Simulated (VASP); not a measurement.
# A VASP study of CdSe (Cadmoselite) (r2SCAN + rVV10): structure first, properties next, part 4 of 8

How well does r2SCAN + rVV10 reproduce what experiment finds for CdSe (Cadmoselite)? The cell is relaxed first, and properties follow on it. The start is a cell from a database of measured crystal structures.

VASP 6.6.1, plane waves and PAW; the level of theory is named at each step.

So far, gap on the k-mesh (eV): step 3 (full relaxation (r2SCAN + rVV10)) 1.07; step 4 (second relaxation) 1.07. The relaxed cell has a = 4.316, c = 7.045 Å (conventional setting).

The database entry behind the starting cell differs from later determinations by our own check (inner coordinate of an old entry), so it need not match the best structure at ambient conditions.

## Step 6: Bands along the symmetry lines (r2SCAN + rVV10)

Level of this step: r2SCAN with rVV10; plane waves and PAW (Cd, Se) (VASP).

The mesh alone shows little of the dispersion and can miss band extrema, so KPOINTS_OPT adds a path through the symmetry points after the self-consistent cycle.

File INCAR:

```
SYSTEM = CdSe
PREC = Accurate
ENCUT = 400
EDIFF = 1E-06
NELM = 100
ISMEAR = 0
SIGMA = 0.05
LREAL = .FALSE.
ALGO = Normal
METAGGA = R2SCAN
LUSE_VDW = .TRUE.
IVDW_NL = 2
BPARAM = 11.95
CPARAM = 0.0093
LASPH = .TRUE.
NBANDS = 32
LORBIT = 11
LWAVE = .FALSE.
LCHARG = .FALSE.
KPAR = 4
```

File POSCAR:

```
CdSe
1.0
    4.3156289234      0.0000000000      0.0000000000
   -2.1578144617      3.7374442810      0.0000000000
    0.0000000000      0.0000000000      7.0446329691
Cd Se
2 2
Direct
    0.3333333333      0.6666666667      0.0046907969
    0.6666666667      0.3333333333      0.5046907969
    0.3333333333      0.6666666667      0.3803092031
    0.6666666667      0.3333333333      0.8803092031
```

File KPOINTS:

```
Automatic mesh
0
Gamma
6 6 3
0 0 0
```

File KPOINTS_OPT:

```
Line mode
16
Line-mode
Reciprocal
  0.00000000   0.00000000   0.00000000 GAMMA
  0.50000000   0.00000000   0.00000000 M

  0.50000000   0.00000000   0.00000000 M
  0.33333333   0.33333333   0.00000000 K

  0.33333333   0.33333333   0.00000000 K
  0.00000000   0.00000000   0.00000000 GAMMA

  0.00000000   0.00000000   0.00000000 GAMMA
  0.00000000   0.00000000   0.50000000 A

  0.00000000   0.00000000   0.50000000 A
  0.50000000   0.00000000   0.50000000 L

  0.50000000   0.00000000   0.50000000 L
  0.33333333   0.33333333   0.50000000 H

  0.33333333   0.33333333   0.50000000 H
  0.00000000   0.00000000   0.50000000 A

  0.50000000   0.00000000   0.50000000 L
  0.50000000   0.00000000   0.00000000 M

  0.33333333   0.33333333   0.00000000 K
  0.33333333   0.33333333   0.50000000 H
```

The projector-augmented-wave data sets are Cd and Se (PBE family, release 64).

Command:

```sh
> mpirun -np 4 vasp_std
```

The program printed:

```text
[... set-up lines as in an earlier step ...]
 entering main loop
       N       E                     dE             d eps       ncg     rms          rms(c)
Total rVV10 correction in eV:      1.1451381    44.2282166
Total rVV10 correction in eV:      1.1451381    44.2282166
Total rVV10 correction in eV:      1.1451381    44.2282166
Total rVV10 correction in eV:      1.1451381    44.2282166
DAV:   1     0.142231943963E+03    0.14223E+03   -0.14788E+04   896   0.844E+02
DAV:   2    -0.704110373181E+02   -0.21264E+03   -0.20431E+03  1024   0.246E+02
DAV:   3    -0.803375795045E+02   -0.99265E+01   -0.98800E+01  1080   0.546E+01
DAV:   4    -0.803893134940E+02   -0.51734E-01   -0.51730E-01   976   0.393E+00
DAV:   5    -0.803896459341E+02   -0.33244E-03   -0.33244E-03  1096   0.282E-01    0.823E+00
Total rVV10 correction in eV:      1.1542293    44.2282163
Total rVV10 correction in eV:      1.1542293    44.2282163
Total rVV10 correction in eV:      1.1542293    44.2282163
Total rVV10 correction in eV:      1.1542293    44.2282163
DAV:   6    -0.706667948337E+02    0.97229E+01   -0.60156E+00   928   0.238E+01    0.106E+01
Total rVV10 correction in eV:      1.1588341    44.2282163
Total rVV10 correction in eV:      1.1588341    44.2282163
Total rVV10 correction in eV:      1.1588341    44.2282163
Total rVV10 correction in eV:      1.1588341    44.2282163
DAV:   7    -0.706205040883E+02    0.46291E-01   -0.40018E-01  1032   0.434E+00    0.791E+00
Total rVV10 correction in eV:      1.1731431    44.2282163
Total rVV10 correction in eV:      1.1731431    44.2282163
Total rVV10 correction in eV:      1.1731431    44.2282163
Total rVV10 correction in eV:      1.1731431    44.2282163
DAV:   8    -0.706282084206E+02   -0.77043E-02   -0.22143E-01   976   0.369E+00    0.171E+00
Total rVV10 correction in eV:      1.1793624    44.2282163
Total rVV10 correction in eV:      1.1793624    44.2282163
Total rVV10 correction in eV:      1.1793624    44.2282163
Total rVV10 correction in eV:      1.1793624    44.2282163
DAV:   9    -0.706336232797E+02   -0.54149E-02   -0.28656E-02  1080   0.957E-01    0.276E-01
Total rVV10 correction in eV:      1.1791932    44.2282163
Total rVV10 correction in eV:      1.1791932    44.2282163
Total rVV10 correction in eV:      1.1791932    44.2282163
Total rVV10 correction in eV:      1.1791932    44.2282163
DAV:  10    -0.706333712466E+02    0.25203E-03   -0.26815E-03  1016   0.340E-01    0.132E-01
Total rVV10 correction in eV:      1.1789172    44.2282163
Total rVV10 correction in eV:      1.1789172    44.2282163
Total rVV10 correction in eV:      1.1789172    44.2282163
Total rVV10 correction in eV:      1.1789172    44.2282163
DAV:  11    -0.706334086611E+02   -0.37414E-04   -0.10670E-03  1040   0.244E-01    0.547E-02
Total rVV10 correction in eV:      1.1788238    44.2282163
Total rVV10 correction in eV:      1.1788238    44.2282163
Total rVV10 correction in eV:      1.1788238    44.2282163
Total rVV10 correction in eV:      1.1788238    44.2282163
DAV:  12    -0.706334153321E+02   -0.66709E-05   -0.51837E-05  1024   0.622E-02    0.364E-02
Total rVV10 correction in eV:      1.1789401    44.2282163
Total rVV10 correction in eV:      1.1789401    44.2282163
Total rVV10 correction in eV:      1.1789401    44.2282163
Total rVV10 correction in eV:      1.1789401    44.2282163
DAV:  13    -0.706334131490E+02    0.21831E-05   -0.27131E-05  1048   0.412E-02    0.648E-03
Total rVV10 correction in eV:      1.1789639    44.2282163
Total rVV10 correction in eV:      1.1789639    44.2282163
Total rVV10 correction in eV:      1.1789639    44.2282163
Total rVV10 correction in eV:      1.1789639    44.2282163
DAV:  14    -0.706334145138E+02   -0.13649E-05   -0.28841E-06  1000   0.135E-02    0.472E-03
Total rVV10 correction in eV:      1.1789664    44.2282163
Total rVV10 correction in eV:      1.1789664    44.2282163
Total rVV10 correction in eV:      1.1789664    44.2282163
Total rVV10 correction in eV:      1.1789664    44.2282163
DAV:  15    -0.706334144453E+02    0.68575E-07   -0.11952E-07   536   0.219E-03
Total rVV10 correction in eV:      1.1789617    44.2282163
Total rVV10 correction in eV:      1.1789617    44.2282163
Total rVV10 correction in eV:      1.1789617    44.2282163
Total rVV10 correction in eV:      1.1789617    44.2282163
Total rVV10 correction in eV:      1.1789647    44.2282163
Total rVV10 correction in eV:      1.1789647    44.2282163
Total rVV10 correction in eV:      1.1789647    44.2282163
Total rVV10 correction in eV:      1.1789647    44.2282163
   1 F= -.70633414E+02 E0= -.70633414E+02  d E =-.409558E-12
 Start KPOINTS_OPT (optional k-point list driver)
k-point batch [1-14\144]
       N       E                     dE             ncg
DAV:   1     0.220549988900E+03   -0.51539E+04      912
DAV:   2    -0.276451623027E+04   -0.29851E+04     1024
DAV:   3    -0.290064963224E+04   -0.13613E+03     1072
DAV:   4    -0.290138563031E+04   -0.73600E+00      984
DAV:   5    -0.290139066349E+04   -0.50332E-02     1088
DAV:   6    -0.290139073720E+04   -0.73711E-04      968
DAV:   7    -0.290139073868E+04   -0.14799E-05      968
DAV:   8    -0.290139073874E+04   -0.58583E-07      672
[...]
k-point batch [141-144\144]
       N       E                     dE             ncg
DAV:   1     0.101853624489E+05   -0.38486E+04      256
DAV:   2     0.933675290624E+04   -0.84861E+03      296
DAV:   3     0.929921236237E+04   -0.37541E+02      320
DAV:   4     0.929903369912E+04   -0.17866E+00      296
DAV:   5     0.929903246073E+04   -0.12384E-02      320
DAV:   6     0.929903244358E+04   -0.17152E-04      288
DAV:   7     0.929903244328E+04   -0.29461E-06      280
```

Run time: 4.3 min. Hardware: 4 MPI ranks of AMD EPYC 7R43, shared host; peak memory 1.3 GiB.

OUTCAR, selected parts (step 6):

```text
   k-points           NKPTS =     14   k-points in BZ     NKDIM =     14   number of bands    NBANDS=     32

   NELECT =      36.0000    total number of electrons

 E-fermi :   0.7878

 k-point     1 :       0.0000    0.0000    0.0000
  band No.  band energies     occupation
    ...
     14      -0.2036      2.00000
     15      -0.2036      2.00000
     16       0.5084      2.00000
     17       0.5589      2.00000
     18       0.5589      2.00000
     19       1.6334      0.00000
     20       3.1836      0.00000
     21       6.9085      0.00000
     22       6.9085      0.00000
     23       7.2051      0.00000
    ...

  Total        0.0042340      0.0042340     -0.0086462      0.0000000      0.0000000      0.0000000
  in kB        0.0597016      0.0597016     -0.1219159      0.0000000      0.0000000      0.0000000
  external PRESSURE =      -0.0008376 kB  Pullay stress =       0.0000000 kB

 POSITION                                       TOTAL-FORCE (eV/Angst)
 -----------------------------------------------------------------------------------
     -0.00000      2.49163      0.03304         0.000000     -0.000000      0.002288
      2.15781      1.24581      3.55536        -0.000000      0.000000      0.002288
     -0.00000      2.49163      2.67914         0.000000      0.000000     -0.002288
      2.15781      1.24581      6.20146         0.000000      0.000000     -0.002288
 -----------------------------------------------------------------------------------
    total drift:                               -0.000000      0.000000      0.008005

  FREE ENERGIE OF THE ION-ELECTRON SYSTEM (eV)
  ---------------------------------------------------
  free  energy   TOTEN  =       -70.6334144453 eV

  energy  without entropy=      -70.6334144453  energy(sigma->0) =      -70.63341445

[... 9 parts as in an earlier step ...]

[... 7 further parts left out ...]
```

Spin-orbit coupling is off here; it would split degenerate levels, and it lifts a valence top of Se p states by about 0.1 eV.

This step gave:

| Property | Result |
| --- | --- |
| SCF cycles | 15 |
| bands | 32 |
| Fermi energy | 0.7878 eV |
| pressure | -8.38e-5 GPa |
| least gap on mesh and path | 1.075 eV |
| least direct gap on mesh and path | 1.075 eV |

Electronic bands along the path, in eV, zero at the valence-band top; v1 is the highest filled band, c1 the lowest empty one:

```csv
point,v4,v3,v2,v1,c1,c2,c3,c4
Γ,-0.76,-0.05,0.00,0.00,1.07,2.62,6.35,6.35
0.47 of the way,-1.95,-1.31,-0.46,-0.34,2.86,3.85,5.50,6.37
M,-2.67,-1.87,-1.34,-0.76,3.63,3.65,5.00,6.55
0.53 of the way,-2.73,-2.21,-1.50,-1.31,4.40,4.72,4.74,6.52
K,-3.09,-1.89,-1.89,-1.70,4.42,5.22,5.22,7.21
0.53 of the way,-2.38,-1.57,-0.62,-0.56,3.27,4.41,5.41,5.83
Γ,-0.76,-0.05,0.00,0.00,1.07,2.62,6.35,6.35
0.53 of the way,-0.64,-0.64,-0.14,-0.14,2.14,2.73,6.15,6.44
A,-0.40,-0.40,-0.40,-0.40,2.78,2.78,6.23,6.23
0.47 of the way,-1.35,-1.35,-0.86,-0.86,3.76,3.76,5.36,5.36
L,-1.37,-1.37,-1.35,-1.35,3.28,3.28,5.23,5.23
0.47 of the way,-1.95,-1.95,-1.19,-1.19,3.78,3.78,5.61,5.61
H,-2.47,-2.47,-1.13,-1.13,4.18,4.18,6.02,6.02
0.47 of the way,-1.45,-1.45,-1.27,-1.27,4.12,4.12,5.43,5.43
A,-0.40,-0.40,-0.40,-0.40,2.78,2.78,6.23,6.23
jump to L,-1.37,-1.37,-1.35,-1.35,3.28,3.28,5.23,5.23
0.53 of the way,-2.24,-1.74,-1.16,-0.92,3.18,3.69,5.50,5.67
M,-2.67,-1.87,-1.34,-0.76,3.63,3.65,5.00,6.55
jump to K,-3.09,-1.89,-1.89,-1.70,4.42,5.22,5.22,7.21
0.47 of the way,-2.94,-1.92,-1.55,-1.55,4.77,4.77,4.84,6.92
H,-2.47,-2.47,-1.13,-1.13,4.18,4.18,6.02,6.02
```

Of the projections kept (Cd, Se), the largest for each band there; the rest of the weight can lie on other orbitals:

```csv
point,v4,v3,v2,v1,c1,c2,c3,c4
Γ,Se 0.80,Se 0.82,Se 0.82,Se 0.82,Cd 0.58,Cd 0.68,Cd 0.75,Cd 0.75
M,Se 0.74,Se 0.80,Se 0.77,Se 0.80,Cd 0.54,Cd 0.70,Se 0.57,Se 0.62
K,Se 0.78,Se 0.76,Se 0.76,Se 0.76,Cd 0.64,Se 0.55,Se 0.55,Se 0.78
Γ,Se 0.80,Se 0.82,Se 0.82,Se 0.82,Cd 0.58,Cd 0.68,Cd 0.75,Cd 0.75
A,Se 0.80,Se 0.80,Se 0.80,Se 0.80,Cd 0.53,Cd 0.53,Se 0.57,Se 0.57
L,Se 0.79,Se 0.79,Se 0.80,Se 0.80,Cd 0.65,Cd 0.65,Cd 0.63,Cd 0.63
```

The path finds the gap of the mesh within 0.02 eV, so the mesh comes close to both band edges.

## Step 7: Total and projected DOS (r2SCAN + rVV10)

A density of states needs more k-points than a total energy; ISMEAR = -5 takes tetrahedra, and LORBIT projects the states on the PAW spheres. The mesh is finer than in the run before.

Changes to INCAR since step 6:

```diff
@@ -5,3 +5,3 @@
 NELM = 100
-ISMEAR = 0
+ISMEAR = -5
 SIGMA = 0.05
@@ -20 +20,2 @@
 KPAR = 4
+NEDOS = 2001
```

POSCAR is that of step 6.

File KPOINTS:

```
Automatic mesh
0
Gamma
9 9 5
0 0 0
```

Command:

```sh
> mpirun -np 4 vasp_std
```

The program printed:

```text
[... set-up lines as in an earlier step ...]
 entering main loop
       N       E                     dE             d eps       ncg     rms          rms(c)
Total rVV10 correction in eV:      1.1451381    44.2282166
Total rVV10 correction in eV:      1.1451381    44.2282166
Total rVV10 correction in eV:      1.1451381    44.2282166
Total rVV10 correction in eV:      1.1451381    44.2282166
DAV:   1     0.147105658211E+03    0.14711E+03   -0.14729E+04  2312   0.842E+02
DAV:   2    -0.700745681026E+02   -0.21718E+03   -0.20840E+03  2648   0.248E+02
DAV:   3    -0.803391029452E+02   -0.10265E+02   -0.10215E+02  2768   0.558E+01
DAV:   4    -0.803938902357E+02   -0.54787E-01   -0.54779E-01  2512   0.405E+00
DAV:   5    -0.803942422621E+02   -0.35203E-03   -0.35203E-03  2856   0.290E-01    0.823E+00
Total rVV10 correction in eV:      1.1541360    44.2282163
Total rVV10 correction in eV:      1.1541360    44.2282163
Total rVV10 correction in eV:      1.1541360    44.2282163
Total rVV10 correction in eV:      1.1541360    44.2282163
DAV:   6    -0.706716744273E+02    0.97226E+01   -0.60040E+00  2352   0.238E+01    0.106E+01
Total rVV10 correction in eV:      1.1587064    44.2282163
Total rVV10 correction in eV:      1.1587064    44.2282163
Total rVV10 correction in eV:      1.1587064    44.2282163
Total rVV10 correction in eV:      1.1587064    44.2282163
DAV:   7    -0.706256877750E+02    0.45987E-01   -0.40136E-01  2664   0.435E+00    0.791E+00
Total rVV10 correction in eV:      1.1729176    44.2282163
Total rVV10 correction in eV:      1.1729176    44.2282163
Total rVV10 correction in eV:      1.1729176    44.2282163
Total rVV10 correction in eV:      1.1729176    44.2282163
DAV:   8    -0.706334687512E+02   -0.77810E-02   -0.22050E-01  2480   0.369E+00    0.172E+00
Total rVV10 correction in eV:      1.1791486    44.2282163
Total rVV10 correction in eV:      1.1791486    44.2282163
Total rVV10 correction in eV:      1.1791486    44.2282163
Total rVV10 correction in eV:      1.1791486    44.2282163
DAV:   9    -0.706388573480E+02   -0.53886E-02   -0.28990E-02  2760   0.965E-01    0.280E-01
Total rVV10 correction in eV:      1.1789586    44.2282163
Total rVV10 correction in eV:      1.1789586    44.2282163
Total rVV10 correction in eV:      1.1789586    44.2282163
Total rVV10 correction in eV:      1.1789586    44.2282163
DAV:  10    -0.706385850559E+02    0.27229E-03   -0.27029E-03  2552   0.341E-01    0.135E-01
Total rVV10 correction in eV:      1.1786602    44.2282163
Total rVV10 correction in eV:      1.1786602    44.2282163
Total rVV10 correction in eV:      1.1786602    44.2282163
Total rVV10 correction in eV:      1.1786602    44.2282163
DAV:  11    -0.706386136755E+02   -0.28620E-04   -0.11016E-03  2664   0.250E-01    0.552E-02
Total rVV10 correction in eV:      1.1785596    44.2282163
Total rVV10 correction in eV:      1.1785596    44.2282163
Total rVV10 correction in eV:      1.1785596    44.2282163
Total rVV10 correction in eV:      1.1785596    44.2282163
DAV:  12    -0.706386203801E+02   -0.67046E-05   -0.52826E-05  2720   0.622E-02    0.371E-02
Total rVV10 correction in eV:      1.1786655    44.2282163
Total rVV10 correction in eV:      1.1786655    44.2282163
Total rVV10 correction in eV:      1.1786655    44.2282163
Total rVV10 correction in eV:      1.1786655    44.2282163
DAV:  13    -0.706386184720E+02    0.19080E-05   -0.25195E-05  2624   0.399E-02    0.770E-03
Total rVV10 correction in eV:      1.1786926    44.2282163
Total rVV10 correction in eV:      1.1786926    44.2282163
Total rVV10 correction in eV:      1.1786926    44.2282163
Total rVV10 correction in eV:      1.1786926    44.2282163
DAV:  14    -0.706386198607E+02   -0.13886E-05   -0.37668E-06  2696   0.160E-02    0.474E-03
Total rVV10 correction in eV:      1.1786951    44.2282163
Total rVV10 correction in eV:      1.1786951    44.2282163
Total rVV10 correction in eV:      1.1786951    44.2282163
Total rVV10 correction in eV:      1.1786951    44.2282163
DAV:  15    -0.706386198209E+02    0.39798E-07   -0.14780E-07  1440   0.250E-03
Total rVV10 correction in eV:      1.1786889    44.2282163
Total rVV10 correction in eV:      1.1786889    44.2282163
Total rVV10 correction in eV:      1.1786889    44.2282163
Total rVV10 correction in eV:      1.1786889    44.2282163
Total rVV10 correction in eV:      1.1786926    44.2282163
Total rVV10 correction in eV:      1.1786926    44.2282163
Total rVV10 correction in eV:      1.1786926    44.2282163
Total rVV10 correction in eV:      1.1786926    44.2282163
   1 F= -.70638620E+02 E0= -.70638620E+02  d E =0.000000E+00
```

Run time: 2.4 min. Hardware: 4 MPI ranks; peak memory 1.4 GiB.

From OUTCAR (step 7):

```text
   k-points           NKPTS =     36   k-points in BZ     NKDIM =     36   number of bands    NBANDS=     32

   NELECT =      36.0000    total number of electrons

 E-fermi :   0.5613

 k-point     1 :       0.0000    0.0000    0.0000
  band No.  band energies     occupation
    ...
     14      -0.2055      2.00000
     15      -0.2055      2.00000
     16       0.5062      2.00000
     17       0.5568      2.00000
     18       0.5568      2.00000
     19       1.6324      0.00000
     20       3.1828      0.00000
     21       6.9079      0.00000
     22       6.9080      0.00000
     23       7.2044      0.00000
    ...

  Total       -0.0054039     -0.0054039     -0.0079178      0.0000000     -0.0000000      0.0000000
  in kB       -0.0761977     -0.0761977     -0.1116453      0.0000000     -0.0000000      0.0000000
  external PRESSURE =      -0.0880135 kB  Pullay stress =       0.0000000 kB

 POSITION                                       TOTAL-FORCE (eV/Angst)
 -----------------------------------------------------------------------------------
     -0.00000      2.49163      0.03304        -0.000000      0.000000      0.001398
      2.15781      1.24581      3.55536         0.000000      0.000000      0.001398
     -0.00000      2.49163      2.67914         0.000000     -0.000000     -0.001398
      2.15781      1.24581      6.20146         0.000000      0.000000     -0.001398
 -----------------------------------------------------------------------------------
    total drift:                               -0.000000      0.000000      0.007981

  FREE ENERGIE OF THE ION-ELECTRON SYSTEM (eV)
  ---------------------------------------------------
  free  energy   TOTEN  =       -70.6386198209 eV

  energy  without entropy=      -70.6386198209  energy(sigma->0) =      -70.63861982

[... 7 parts as in an earlier step ...]

[... 9 further parts left out ...]
```

Numbers from this step:

| Quantity | Value |
| --- | --- |
| irreducible k-points | 36 |
| free energy (TOTEN) | -70.6386 eV |
| Fermi energy | 0.5613 eV |
| pressure | -0.008801 GPa |
| gap on the k-mesh | 1.076 eV |
| least direct gap on the k-mesh | 1.076 eV |

The density of states has structure finer than the step of the table below, so its rows give means over 0.5 eV, whole bins alone (the curve runs from -6.97 to 6.91 eV). Peaks (eV: height): total -3.98: 8.02, -1.40: 5.86, -1.06: 7.03, 6.79: 7.11; Se p -3.98: 2.28, -1.94: 1.62, -1.40: 2.55, -1.06: 3.25; Cd s -3.98: 1.62, 3.92: 0.689, 5.53: 0.413; Cd d -3.98: 0.192, -1.40: 0.313, -1.06: 0.422, 6.79: 0.196.

States under -7.0 eV and over 6.9 eV are left out, among them most of the Cd d (centred near -7.8 eV) states. Density of states against energy, zero at the valence-band top; means over each step; values in states/eV/cell:

```csv
energy (eV),total,Se p,Cd s,Cd d
-5.0,0,0,0,0
-4.5,0.0450,0.0127,0.00772,8.7e-4
-4.0,4.01,1.13,0.781,0.111
-3.5,2.07,0.586,0.350,0.106
-3.0,0.926,0.277,0.110,0.0565
-2.5,2.14,0.750,0.0977,0.0969
-2.0,3.33,1.29,0.0778,0.154
-1.5,3.97,1.70,0.0452,0.212
-1.0,5.14,2.37,0.0267,0.325
-0.5,2.05,1.02,0.00353,0.161
0.0,0.263,0.138,7.6e-5,0.0242
0.5,0,0,0,0
1.0,2.9e-4,1.7e-5,6.5e-5,0
1.5,0.0164,0.00208,0.00364,2.0e-5
2.0,0.0856,0.0138,0.0173,8.8e-4
2.5,0.208,0.0369,0.0402,0.00191
3.0,0.762,0.107,0.152,0.00620
3.5,2.40,0.281,0.464,0.0281
4.0,2.87,0.339,0.574,0.0503
4.5,1.37,0.191,0.254,0.0306
5.0,0.998,0.154,0.129,0.0298
5.5,4.19,0.507,0.334,0.128
6.0,2.34,0.291,0.147,0.0677
6.5,1.83,0.169,0.0488,0.0419
```

The gap on this mesh is 1.08 eV. In the top eV of the valence band the largest shares in the PAW spheres are Se p 48 % and Cd d 7 %. The rest lies in smaller channels or between the spheres.

(Part 4 of 8 ends here.)

[Lines on the potential files, build, host, timing and source positions are cut from VASP's logs without a mark.]

[Logs are printed without paths, hosts, clocks, repeated set-up lines and the standing remarks that a program may print on its own settings, such as how far it seeks lower states.]

[Hosts, paths, dates, database ids (printed as entryN), source tags and the programs' standing remarks are cut or masked in the printed files.]

[A measured line is paired with the nearest computed mode of its activity, which favours agreement.]

[In band tables of VASP the shares of atoms and orbitals are scaled to a sum of 1 inside the atoms' spheres.]
